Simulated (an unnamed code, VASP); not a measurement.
# Cross-check of Al32O47 (V_O) between VASP and the unnamed code

Aim: how closely do two programs agree when they are given the same cell, functional and k mesh? Of the first pair: The structure shown is the start of the unnamed-code relaxation below; VASP solves that cell, so the two are compared at the walk's first step.

Program: the unnamed code. Level of theory: plane waves, with VASP 6.6.1 beside it; PBEsol. Results are calculated unless marked as measured.

### 1. Set-up

The cell holds 79 atoms: 32 Al and 47 O. Its edges and angles: a = 10.280 Å, b = 10.280 Å, c = 10.280 Å, α = 55.3°, β = 55.3°, γ = 55.3°. It derives from Al2O3 (Al2O3 (R-3c)). Nearest the centre at fractional (0.625, 0.278, 0.472): Al2 at 1.90 Å, Al17 at 1.91 Å, Al24 at 1.95 Å, Al23 at 1.99 Å, O79 at 2.49 Å, O40 at 2.53 Å, O65 at 2.60 Å, O42 at 2.66 Å.

As a file:

```xyz
79
Lattice="4.7739 2.7562 8.6765 -4.7739 2.7562 8.6765 0.0000 -5.5124 8.6765" Properties=species:S:1:pos:R:3 pbc="T T T"
Al   -0.0458   -0.0175    8.4231
Al   -0.0495    0.0070   11.0911
Al    0.0426    0.0146    1.9035
Al   -0.0188   -0.0149    4.5384
Al   -0.0059   -2.7251   12.8096
Al    0.0030   -2.7266   15.4681
Al   -0.0260   -2.7139    6.2576
Al   -0.0390   -2.7296    8.9040
Al   -2.3508    1.3531   12.7947
Al   -2.3606    1.4108   15.4551
Al   -2.3965    1.3695    6.2151
Al   -2.4142    1.3375    8.9103
Al   -2.3454   -1.3510   17.1152
Al   -2.3465   -1.3519   19.7795
Al   -2.4233   -1.3838   10.5678
Al   -2.3776   -1.3955   13.2129
Al    2.3894    1.4136   12.8060
Al    2.4194    1.3414   15.4380
Al    2.3534    1.3596    6.2313
Al    2.3932    1.3767    8.8709
Al    2.3802   -1.3286   17.1108
Al    2.4056   -1.3389   19.7414
Al    2.3497   -1.3824   10.5686
Al    2.4169   -1.3546   13.2264
Al   -0.0362    2.7827   17.1311
Al    0.0167    2.7573   19.7191
Al   -0.0439    2.7696   10.6214
Al   -0.0202    2.7503   13.2134
Al   -0.0112    0.0351   21.4135
Al   -0.0127    0.0470   24.1159
Al    0.0457   -0.0098   14.9576
Al   -0.0492   -0.0081   17.5933
O     0.9494   -1.3389    5.4016
O     1.6847    0.1269    7.5526
O    -1.6633   -0.1622    5.4129
O     0.7330    1.5359    5.3997
O    -0.6942   -1.4619    7.5739
O    -0.9709    1.3805    7.6154
O     0.8773   -4.1315    9.7679
O     1.6190   -2.6423   11.8976
O    -1.6615   -2.8221    9.7467
O     0.7549   -1.2918    9.7274
O    -0.7681   -4.2386   11.8991
O    -0.9142   -1.3450   11.9655
O    -1.4603   -0.0418    9.7337
O    -0.7065    1.5357   11.9312
O    -4.0348    1.2494    9.8079
O    -1.6723    2.8414    9.7229
O    -3.1126   -0.1572   11.9543
O    -3.3177    2.7256   11.9696
O    -1.4264   -2.7547   14.0625
O    -0.7323   -1.2268   16.3012
O    -4.0419   -1.4962   14.0496
O    -1.6241    0.0985   14.0647
O    -3.0734   -2.8583   16.2469
O    -3.2723    0.0256   16.2799
O     3.2791    0.0143    9.7280
O     4.0000    1.4987   11.9534
O     0.7357    1.2755    9.7127
O     3.1090    2.8645    9.8102
O     1.4701    2.7753   11.8851
O     3.3489   -2.7831   14.1227
O     4.0021   -1.2687   16.2958
O     0.7394   -1.5347   14.1230
O     3.1294    0.0889   14.0577
O     1.6324   -2.9131   16.2630
O     1.4731    0.0422   16.2451
O     0.9688    1.3721   14.0729
O     1.6247    2.8374   16.2889
O    -1.6706    2.6440   14.1474
O     0.6912    4.2779   14.0901
O    -0.7016    1.2789   16.3070
O    -0.9187    4.1772   16.2441
O     0.8778   -1.3711   18.4450
O     1.6739    0.0700   20.6245
O    -1.6942   -0.1283   18.4675
O     0.7099    1.5276   18.4093
O    -0.7638   -1.5002   20.5708
O    -0.9564    1.4145   20.5893
```

### 2. The unnamed code: relaxation, PBEsol

The unnamed code runs on its default PAW (the set named soft_2) files.

The two programs are compared at the cell with which this relaxation starts, whose forces are those of its first step.

Input file input.yaml:

```yaml
crystal:
  lattice:
    - [2.38693371, 1.37809682, 4.33826903]
    - [-2.38693371, 1.37809682, 4.33826903]
    - [0.0, -2.75619364, 4.33826903]
  atoms:
    - { symbol: Al, position: [0.64792089, 0.64792089, 0.64792089] }
    - { symbol: Al, position: [0.85207911, 0.85207911, 0.85207911] }
    - { symbol: Al, position: [0.14792089, 0.14792089, 0.14792089] }
    - { symbol: Al, position: [0.35207911, 0.35207911, 0.35207911] }
    - { symbol: O, position: [0.44414023, 0.05585977, 0.75] }
    - { symbol: O, position: [0.94414023, 0.25, 0.55585977] }
    - { symbol: O, position: [0.05585977, 0.75, 0.44414023] }
    - { symbol: O, position: [0.75, 0.44414023, 0.05585977] }
    - { symbol: O, position: [0.25, 0.55585977, 0.94414023] }
    - { symbol: O, position: [0.55585977, 0.94414023, 0.25] }
  supercell: [2, 2, 2]
  defects: [{ vacancy: 48 }]
basis:
  ecutwfc: 420
  xc_grid: 2
hamiltonian:
  xc: pbesol
kpoints:
  mp_grid: { grid: [1, 1, 1], shift: [0.25, 0.25, 0.25] }
scf:
  occupations: { method: fixed }
  max_iter: 80
output:
  forces: true
  charged_corrections: { epsilon: [3.3, 3.3, 3.26], static_epsilon: [9.72, 9.72, 11.81] }
relax:
  f_tol: 0.02
  max_steps: 80
  random_displacement: { amplitude: 0.05, seed: 6126 }
checkpoint:
  write: "../q0.relax.run"
  compress: false
  write_wavefunctions: true
  write_every: 100000
```

Run with:

```sh
dft run input.yaml --threads 8 --pin off --max-ram 22609MiB --backend cpu --events-out ev --progress --plain --runs-dir out
```

Numbers of over 12 decimals in the logs are rounded to 6 here.

Output:

```text
Engine: dft, aarch64-unknown-linux-gnu
Pseudopotentials: kind: paw
Pseudopotential: Al, paw, valence charge 3, recommended cutoff 420 eV (normal), Al.paw
Pseudopotential: O, paw, valence charge 6, recommended cutoff 420 eV (normal), O.paw
Functional definition: PBEsol
  exchange = pbesol_x
  correlation = pbesol_c
Crystal: 79 atoms, lattice volume = 684.980 Å³
Basis set: ecut = 420 eV, 13367 PW (Γ), exchange–correlation on 144×144×144 points (8 copies of the dense FFT grid, shifted against one another)
Bands: 268, of which v1, the nominal top of the filled ones, is band 189 counted from 1 (188 counted from 0)
Symmetry: 1 space group operations
k-points: 1
Non-local potential: Al, projectors of the file, l = 0: 2, l = 1: 2, l = 2: 1
Non-local potential: O, projectors of the file, l = 0: 2, l = 1: 2, l = 2: 1
PAW form: soft (Blöchl's): semilocal exchange-correlation on the pseudo side does not see the compensation charge
PAW frozen core: Al, regenerated for the run's functional, and the local potential with it (the file was generated under x = pbe(κ = 0.804, μ = 0.219515), c = pbe(β = 0.066725))
PAW frozen core: O, regenerated for the run's functional, and the local potential with it (the file was generated under x = pbe(κ = 0.804, μ = 0.219515), c = pbe(β = 0.066725))
PAW one-centre angular grid: Al, 110 points (default); XC on 64 Gauss nodes
PAW one-centre angular grid: O, 110 points (default); XC on 64 Gauss nodes
Initial density: superposition of atomic densities (neutral atoms: chi_scale 0, normalization atom), corrected by the library's trained network
Initial wavefunctions: pseudopotential atomic-orbital guess
Functional: x = pbesol(κ = 0.804, μ = 0.123457), c = pbesol(β = 0.046)
SCF iter   1: F=—  HF=-43263.939760 eV  |F-HF|=—  |Δ(HF+E_count)|=         —  Δρ=1.60e-2  dr2=1.46e0  ethr=1.77e-3  ⟨swp⟩=4.0  Hψ=857  notcnv=0  defer=77
preconditioner: auto → Resta (q_TF=auto, 2.471 Å⁻¹)  ε∞=3.6  [insulator: Δε(μ)=3.846 eV  Ē_g=17.227 eV  n_scr=174 (ndim 8)  ℏωp=27.6 eV  f_vac=0.000  ε∞_Penn≈3.6]
SCF iter   2: F=—  HF=-43263.497995 eV  |F-HF|=—  |Δ(HF+E_count)|=   4.42e-1  Δρ=2.58e-3  dr2=4.98e-2  ethr=3.86e-4  ⟨swp⟩=2.0  Hψ=416  notcnv=0  defer=77
SCF iter   3: F=—  HF=-43263.488786 eV  |F-HF|=—  |Δ(HF+E_count)|=   9.21e-3  Δρ=1.39e-3  dr2=1.63e-2  ethr=1.32e-5  ⟨swp⟩=4.0  Hψ=361  notcnv=0  defer=77
SCF iter   4: F=—  HF=-43263.484527 eV  |F-HF|=—  |Δ(HF+E_count)|=   4.26e-3  Δρ=3.05e-4  dr2=4.71e-4  ethr=4.31e-6  ⟨swp⟩=3.0  Hψ=306  notcnv=0  defer=77
SCF iter   5: F=—  HF=-43263.484961 eV  |F-HF|=—  |Δ(HF+E_count)|=   4.34e-4  Δρ=1.38e-4  dr2=1.00e-4  ethr=1.25e-7  ⟨swp⟩=2.0  Hψ=422  notcnv=0  defer=77
SCF iter   6: F=-43263.484942 eV  HF=-43263.484943 eV  |F-HF|=9.14e-7  |Δ(HF+E_count)|=   1.76e-5  Δρ=2.84e-5  dr2=4.46e-6  ethr=2.65e-9  ⟨swp⟩=3.0  Hψ=948  notcnv=0
SCF 1 converged in 6 iterations: F = -43263.484942 eV  dr2 = 4.46e-6
  greatest PAW one-centre occupation: 0.860 electrons in one spin orbital (limit 2), on the O atom at site 56 (counted from 0), in its partial waves of l = 0
relax step   1: F+E_penalty+E_count = -43263.48494245 eV  Δ(F+E_penalty+E_count) = +0.000e0 eV  max|allowed force component| = 1.854e0 eV/Å  Δτ_max = 0.0000 Å  (6 SCF iters, dr2 threshold 1.00e-5 eV, accepted)
Initial density: handed on by an earlier stage of this run
Initial wavefunctions: those handed on with the density
iter 1 solved again at ethr=3.98e-5 eV; its pass at ethr=3.10e-3 eV (dr2=1.50e-1 eV) is discarded
SCF iter   1: F=—  HF=-43264.753144 eV  |F-HF|=—  |Δ(HF+E_count)|=         —  Δρ=4.56e-3  dr2=1.51e-1  ethr=3.98e-5  ⟨swp⟩=3.0  Hψ=865  notcnv=0  defer=77
preconditioner: auto → Resta (q_TF=auto, 2.471 Å⁻¹)  ε∞=3.6  [insulator: Δε(μ)=3.804 eV  Ē_g=17.268 eV  n_scr=174 (ndim 8)  ℏωp=27.6 eV  f_vac=0.000  ε∞_Penn≈3.6]
SCF iter   2: F=—  HF=-43264.712270 eV  |F-HF|=—  |Δ(HF+E_count)|=   4.09e-2  Δρ=2.29e-3  dr2=4.05e-2  ethr=3.98e-5  ⟨swp⟩=3.0  Hψ=338  notcnv=0  defer=77
SCF iter   3: F=—  HF=-43264.699930 eV  |F-HF|=—  |Δ(HF+E_count)|=   1.23e-2  Δρ=8.49e-4  dr2=3.53e-3  ethr=1.07e-5  ⟨swp⟩=3.0  Hψ=339  notcnv=0  defer=77
SCF iter   4: F=—  HF=-43264.699035 eV  |F-HF|=—  |Δ(HF+E_count)|=   8.95e-4  Δρ=2.00e-4  dr2=2.72e-4  ethr=9.34e-7  ⟨swp⟩=2.0  Hψ=397  notcnv=0  defer=77
SCF iter   5: F=-43264.698975 eV  HF=-43264.698981 eV  |F-HF|=5.62e-6  |Δ(HF+E_count)|=   5.46e-5  Δρ=4.29e-5  dr2=1.35e-5  ethr=2.65e-8  ⟨swp⟩=2.0  Hψ=822  notcnv=0
SCF 2 converged in 5 iterations: F = -43264.698975 eV  dr2 = 1.35e-5
  greatest PAW one-centre occupation: 0.859 electrons in one spin orbital (limit 2), on the O atom at site 56 (counted from 0), in its partial waves of l = 0
relax step   2: F+E_penalty+E_count = -43264.69897518 eV  Δ(F+E_penalty+E_count) = -1.214e0 eV  max|allowed force component| = 1.151e0 eV/Å  Δτ_max = 0.0676 Å  (5 SCF iters, dr2 threshold 1.00e-4 eV, accepted)
[...]
--- Relaxed structure (5 steps of the walk, 5 accepted, 0 SCFs on fresh bases) ---
  F+E_penalty+E_count = -43265.37563748 eV   max|allowed force component| = 1.581e-2 eV/Å
  atoms:
    - { symbol: Al, position: [0.323784, 0.325522, 0.323574] }
    - { symbol: Al, position: [0.436799, 0.420065, 0.426595] }
    - { symbol: Al, position: [0.073496, 0.074723, 0.072933] }
    - { symbol: Al, position: [0.172987, 0.178479, 0.176138] }
    - { symbol: O, position: [0.221244, 0.028822, 0.374125] }
    - { symbol: O, position: [0.471587, 0.125920, 0.277090] }
    - { symbol: O, position: [0.025847, 0.376103, 0.222084] }
    - { symbol: O, position: [0.374129, 0.222789, 0.026967] }
    - { symbol: O, position: [0.124694, 0.278184, 0.471374] }
    - { symbol: O, position: [0.277734, 0.472411, 0.124233] }
    - { symbol: Al, position: [0.323250, 0.324949, 0.823209] }
    - { symbol: Al, position: [0.425346, 0.426554, 0.925752] }
    - { symbol: Al, position: [0.073891, 0.074267, 0.573135] }
    - { symbol: Al, position: [0.175499, 0.176425, 0.675297] }
    - { symbol: O, position: [0.222176, 0.028546, 0.873869] }
    - { symbol: O, position: [0.472881, 0.126652, 0.774918] }
    - { symbol: O, position: [0.028147, 0.375438, 0.720736] }
    - { symbol: O, position: [0.376038, 0.221141, 0.527128] }
    - { symbol: O, position: [0.124418, 0.278783, 0.971019] }
    - { symbol: O, position: [0.279082, 0.471870, 0.623787] }
    - { symbol: Al, position: [0.323536, 0.824923, 0.322773] }
    - { symbol: Al, position: [0.425639, 0.926926, 0.425015] }
    - { symbol: Al, position: [0.073302, 0.573833, 0.073696] }
    - { symbol: Al, position: [0.176080, 0.675862, 0.175721] }
    - { symbol: O, position: [0.223540, 0.527475, 0.373453] }
    - { symbol: O, position: [0.472368, 0.625950, 0.276290] }
    - { symbol: O, position: [0.027589, 0.875528, 0.220951] }
    - { symbol: O, position: [0.374773, 0.722492, 0.026929] }
    - { symbol: O, position: [0.124971, 0.778534, 0.470782] }
    - { symbol: O, position: [0.277037, 0.973364, 0.123892] }
    - { symbol: Al, position: [0.323630, 0.823945, 0.823291] }
    - { symbol: Al, position: [0.425357, 0.926226, 0.925587] }
    - { symbol: Al, position: [0.076411, 0.573423, 0.571084] }
    - { symbol: Al, position: [0.175888, 0.676624, 0.674839] }
    - { symbol: O, position: [0.221794, 0.528607, 0.874033] }
    - { symbol: O, position: [0.471844, 0.625135, 0.777035] }
    - { symbol: O, position: [0.027213, 0.875694, 0.721011] }
    - { symbol: O, position: [0.374476, 0.722944, 0.527064] }
    - { symbol: O, position: [0.124695, 0.778319, 0.971238] }
    - { symbol: O, position: [0.277688, 0.972270, 0.624348] }
    - { symbol: Al, position: [0.812593, 0.322981, 0.329475] }
    - { symbol: Al, position: [0.925611, 0.425987, 0.424036] }
    - { symbol: Al, position: [0.572885, 0.074769, 0.073583] }
    - { symbol: Al, position: [0.676099, 0.176348, 0.174882] }
[...]
- { symbol: Al, position: [0.823747, 0.324541, 0.822635] }
    - { symbol: Al, position: [0.925853, 0.426791, 0.924632] }
    - { symbol: Al, position: [0.573423, 0.072470, 0.574126] }
    - { symbol: Al, position: [0.675957, 0.175438, 0.677111] }
[...]
- { symbol: Al, position: [0.824035, 0.823814, 0.323002] }
    - { symbol: Al, position: [0.926139, 0.926348, 0.424606] }
    - { symbol: Al, position: [0.573651, 0.574498, 0.072940] }
    - { symbol: Al, position: [0.675726, 0.676627, 0.175064] }
[...]
- { symbol: O, position: [0.624632, 0.778818, 0.471247] }
    - { symbol: O, position: [0.777544, 0.972529, 0.124419] }
    - { symbol: Al, position: [0.824027, 0.823984, 0.823326] }
    - { symbol: Al, position: [0.925763, 0.926267, 0.925614] }
    - { symbol: Al, position: [0.573284, 0.574681, 0.573219] }
    - { symbol: Al, position: [0.676502, 0.675975, 0.674793] }
    - { symbol: O, position: [0.721873, 0.528384, 0.873779] }
    - { symbol: O, position: [0.972348, 0.625676, 0.776189] }
    - { symbol: O, position: [0.527883, 0.874700, 0.721589] }
    - { symbol: O, position: [0.875261, 0.722595, 0.526770] }
    - { symbol: O, position: [0.624691, 0.779157, 0.970406] }
    - { symbol: O, position: [0.776504, 0.974657, 0.622897] }
```

The job ended after 28 s (8 threads of Arm Neoverse V2, shared host; peak memory 1.4 GiB).

### 3. VASP: single point, PBEsol, start cell, pair 1

The same cell, functional and mesh now go to VASP, with its own data sets.

Lines of VASP's logs that name or quote its potential files are left out.

Input file INCAR:

```
SYSTEM = Al32O47
PREC = Accurate
ENCUT = 520
EDIFF = 1E-06
NELM = 120
ISMEAR = 0
SIGMA = 0.01
LREAL = Auto
ALGO = Normal
GGA = PS
NBANDS = 248
LORBIT = 11
LWAVE = .FALSE.
LCHARG = .FALSE.
ISIF = 2
ISYM = 0
LASPH = .TRUE.
GGA_COMPAT = .FALSE.
EFERMI = MIDGAP
NCORE = 2
```

Input file POSCAR:

```
Al32O47
1.0
    4.7738674274      2.7561936443      8.6765380597
   -4.7738674274      2.7561936443      8.6765380597
    0.0000000000     -5.5123872885      8.6765380597
Al O
32 47
Direct
    0.3177327987      0.3273367521      0.3257170627
    0.4213316265      0.4316991117      0.4252542095
    0.0784756223      0.0695493166      0.0713577213
    0.1714794251      0.1754233973      0.1761629406
    0.3267075925      0.3279455824      0.8216927953
    0.4296834430      0.4290606775      0.9240096568
    0.0735737053      0.0790179286      0.5686191712
    0.1729243904      0.1810934484      0.6721923775
    0.3271504203      0.8195771656      0.3278997265
    0.4318169681      0.9263030501      0.4231335064
    0.0705801952      0.5725830339      0.0731502311
    0.1703307098      0.6760519174      0.1805601395
    0.3301881060      0.8214803414      0.8209171486
    0.4323719264      0.9239019145      0.9233798486
    0.0685104525      0.5761200661      0.5733456981
    0.1741969154      0.6722455177      0.6763826740
    0.8277137254      0.3271985695      0.3210193396
    0.9276107800      0.4208112015      0.4308619788
    0.5680957790      0.0751156040      0.0749631882
    0.6747048353      0.1733945169      0.1743041615
    0.8263099205      0.3277279979      0.8180372205
    0.9294125867      0.4254982999      0.9203478472
    0.5685285741      0.0763270130      0.5732113339
    0.6793545338      0.1730736123      0.6719558777
    0.8226126891      0.8302038090      0.3216042768
    0.9260399288      0.9225498863      0.4240969252
    0.5709260706      0.5801320237      0.0730950099
    0.6718223350      0.6760589419      0.1750112534
    0.8236101538      0.8259524895      0.8184189240
    0.9279929103      0.9306479903      0.9207943803
    0.5788362946      0.5692553834      0.5758249230
    0.6702545527      0.6805612905      0.6768722599
    0.2259918158      0.0271178390      0.3694410634
    0.4742788970      0.1213843045      0.2748018328
    0.0239363695      0.3723557643      0.2275641741
    0.3770938729      0.2235491817      0.0216917940
    0.1298600234      0.2752800650      0.4677729270
    0.2743580365      0.4777361182      0.1256069454
    0.2173219545      0.0335411911      0.8749210016
    0.4668666943      0.1277387179      0.7766380397
    0.0297722131      0.3778107846      0.7157531685
    0.3746541640      0.2165226256      0.5299344109
    0.1203836294      0.2812710046      0.9697535150
    0.2826097747      0.4741050380      0.6223504224
    0.2184708657      0.5243656192      0.3790071505
    0.4772443381      0.6252279197      0.2726375980
    0.0297509471      0.8749424112      0.2257002310
    0.3702055225      0.7205015928      0.0298895942
    0.1237511206      0.7757570775      0.4782676979
    0.2771722051      0.9721487729      0.1302126468
    0.2242729696      0.5230755697      0.8733969589
    0.4753804888      0.6287680747      0.7746245011
    0.0259410645      0.8726164407      0.7207077944
    0.3761827025      0.7163980572      0.5284249805
    0.1294332933      0.7732224321      0.9698587370
    0.2842523656      0.9697173581      0.6223384176
    0.7180391971      0.0311447556      0.3719958235
    0.9687987089      0.1308983984      0.2779665320
    0.5273281630      0.3732124463      0.2188763671
    0.8757287743      0.2244781798      0.0304489517
    0.7783950616      0.4704541684      0.1209518264
    0.7250198078      0.0235191795      0.8791460298
    0.9685011075      0.1301579694      0.7794898907
    0.5272112595      0.3723265646      0.7281860333
    0.8731995143      0.2176821486      0.5293131548
    0.6196135993      0.2776621260      0.9770942006
    0.7809420738      0.4723679413      0.6189922658
    0.7250879866      0.5221523134      0.3747082125
    0.9675221145      0.6271932250      0.2826307735
    0.5284268208      0.8783642720      0.2237490953
    0.8723914961      0.7276032273      0.0239386822
    0.6303293831      0.7773014159      0.4718086603
    0.7804335722      0.9728723054      0.1188778077
    0.7176498390      0.5337641293      0.8744380562
    0.9718954303      0.6212639925      0.7838784993
    0.5242803748      0.8791620354      0.7250000484
    0.8739743275      0.7252607298      0.5224958534
    0.6195736362      0.7795609026      0.9717230381
    0.7763616390      0.9766956479      0.6199332836
```

Input file KPOINTS:

```
Points of the shifted mesh
1
Reciprocal
 0.2500000000  0.2500000000  0.2500000000 1
```

The projector-augmented-wave data sets are Al and O (PBE family, release 64).

Run with:

```sh
mpirun -np 8 vasp_std
```

Output:

```text
[banner, memory and clock lines left out]
running    8 mpi-ranks, on    1 nodes
[...]
|                                                                             |
|               ----> ADVICE to this user running VASP <----                  |
|                                                                             |
|     You enforced a specific xc type in the INCAR file but a different       |
|     [... a line on the potential file left out ...]
|     I HOPE YOU KNOW WHAT YOU ARE DOING!                                     |
|                                                                             |

 LDA part: xc-table for (Slater+PW92), standard interpolation
 POSCAR, INCAR and KPOINTS ok, starting setup
[...]
entering main loop
       N       E                     dE             d eps       ncg     rms          rms(c)
DAV:   1     0.195111211231E+04    0.19511E+04   -0.19905E+05   504   0.145E+03
DAV:   2    -0.536612837987E+03   -0.24877E+04   -0.24292E+04   592   0.316E+02
DAV:   3    -0.671445470194E+03   -0.13483E+03   -0.13422E+03   608   0.768E+01
DAV:   4    -0.672867686084E+03   -0.14222E+01   -0.14193E+01   592   0.862E+00
[...]
DAV:  13    -0.615090383111E+03    0.17136E-04   -0.20340E-04   608   0.383E-02    0.132E-02
DAV:  14    -0.615090383391E+03   -0.27991E-06   -0.29482E-05   600   0.135E-02    0.844E-03
DAV:  15    -0.615090383312E+03    0.78817E-07   -0.60396E-06   528   0.567E-03
   1 F= -.61509038E+03 E0= -.61509038E+03  d E =0.000000E+00
```

OUTCAR, selected parts (step 3):

```text
  FREE ENERGIE OF THE ION-ELECTRON SYSTEM (eV)
  ---------------------------------------------------
  free  energy   TOTEN  =      -615.0903833125 eV

  energy  without entropy=     -615.0903833125  energy(sigma->0) =     -615.09038331
```

The run ends at a pressure of 1.01 GPa, with forces up to 2.0 eV/Å.

(Continued in part 2 of 3.)

[Lines on the potential files, build, host, timing and source positions are cut from VASP's logs without a mark.]

[Logs are printed without paths, hosts, clocks, repeated set-up lines and the standing remarks that a program may print on its own settings, such as how far it seeks lower states.]

[Hosts, paths, dates, database ids (printed as entryN), source tags and the programs' standing remarks are cut or masked in the printed files.]

[VASP runs that did not converge can be left out without a line of their own.]
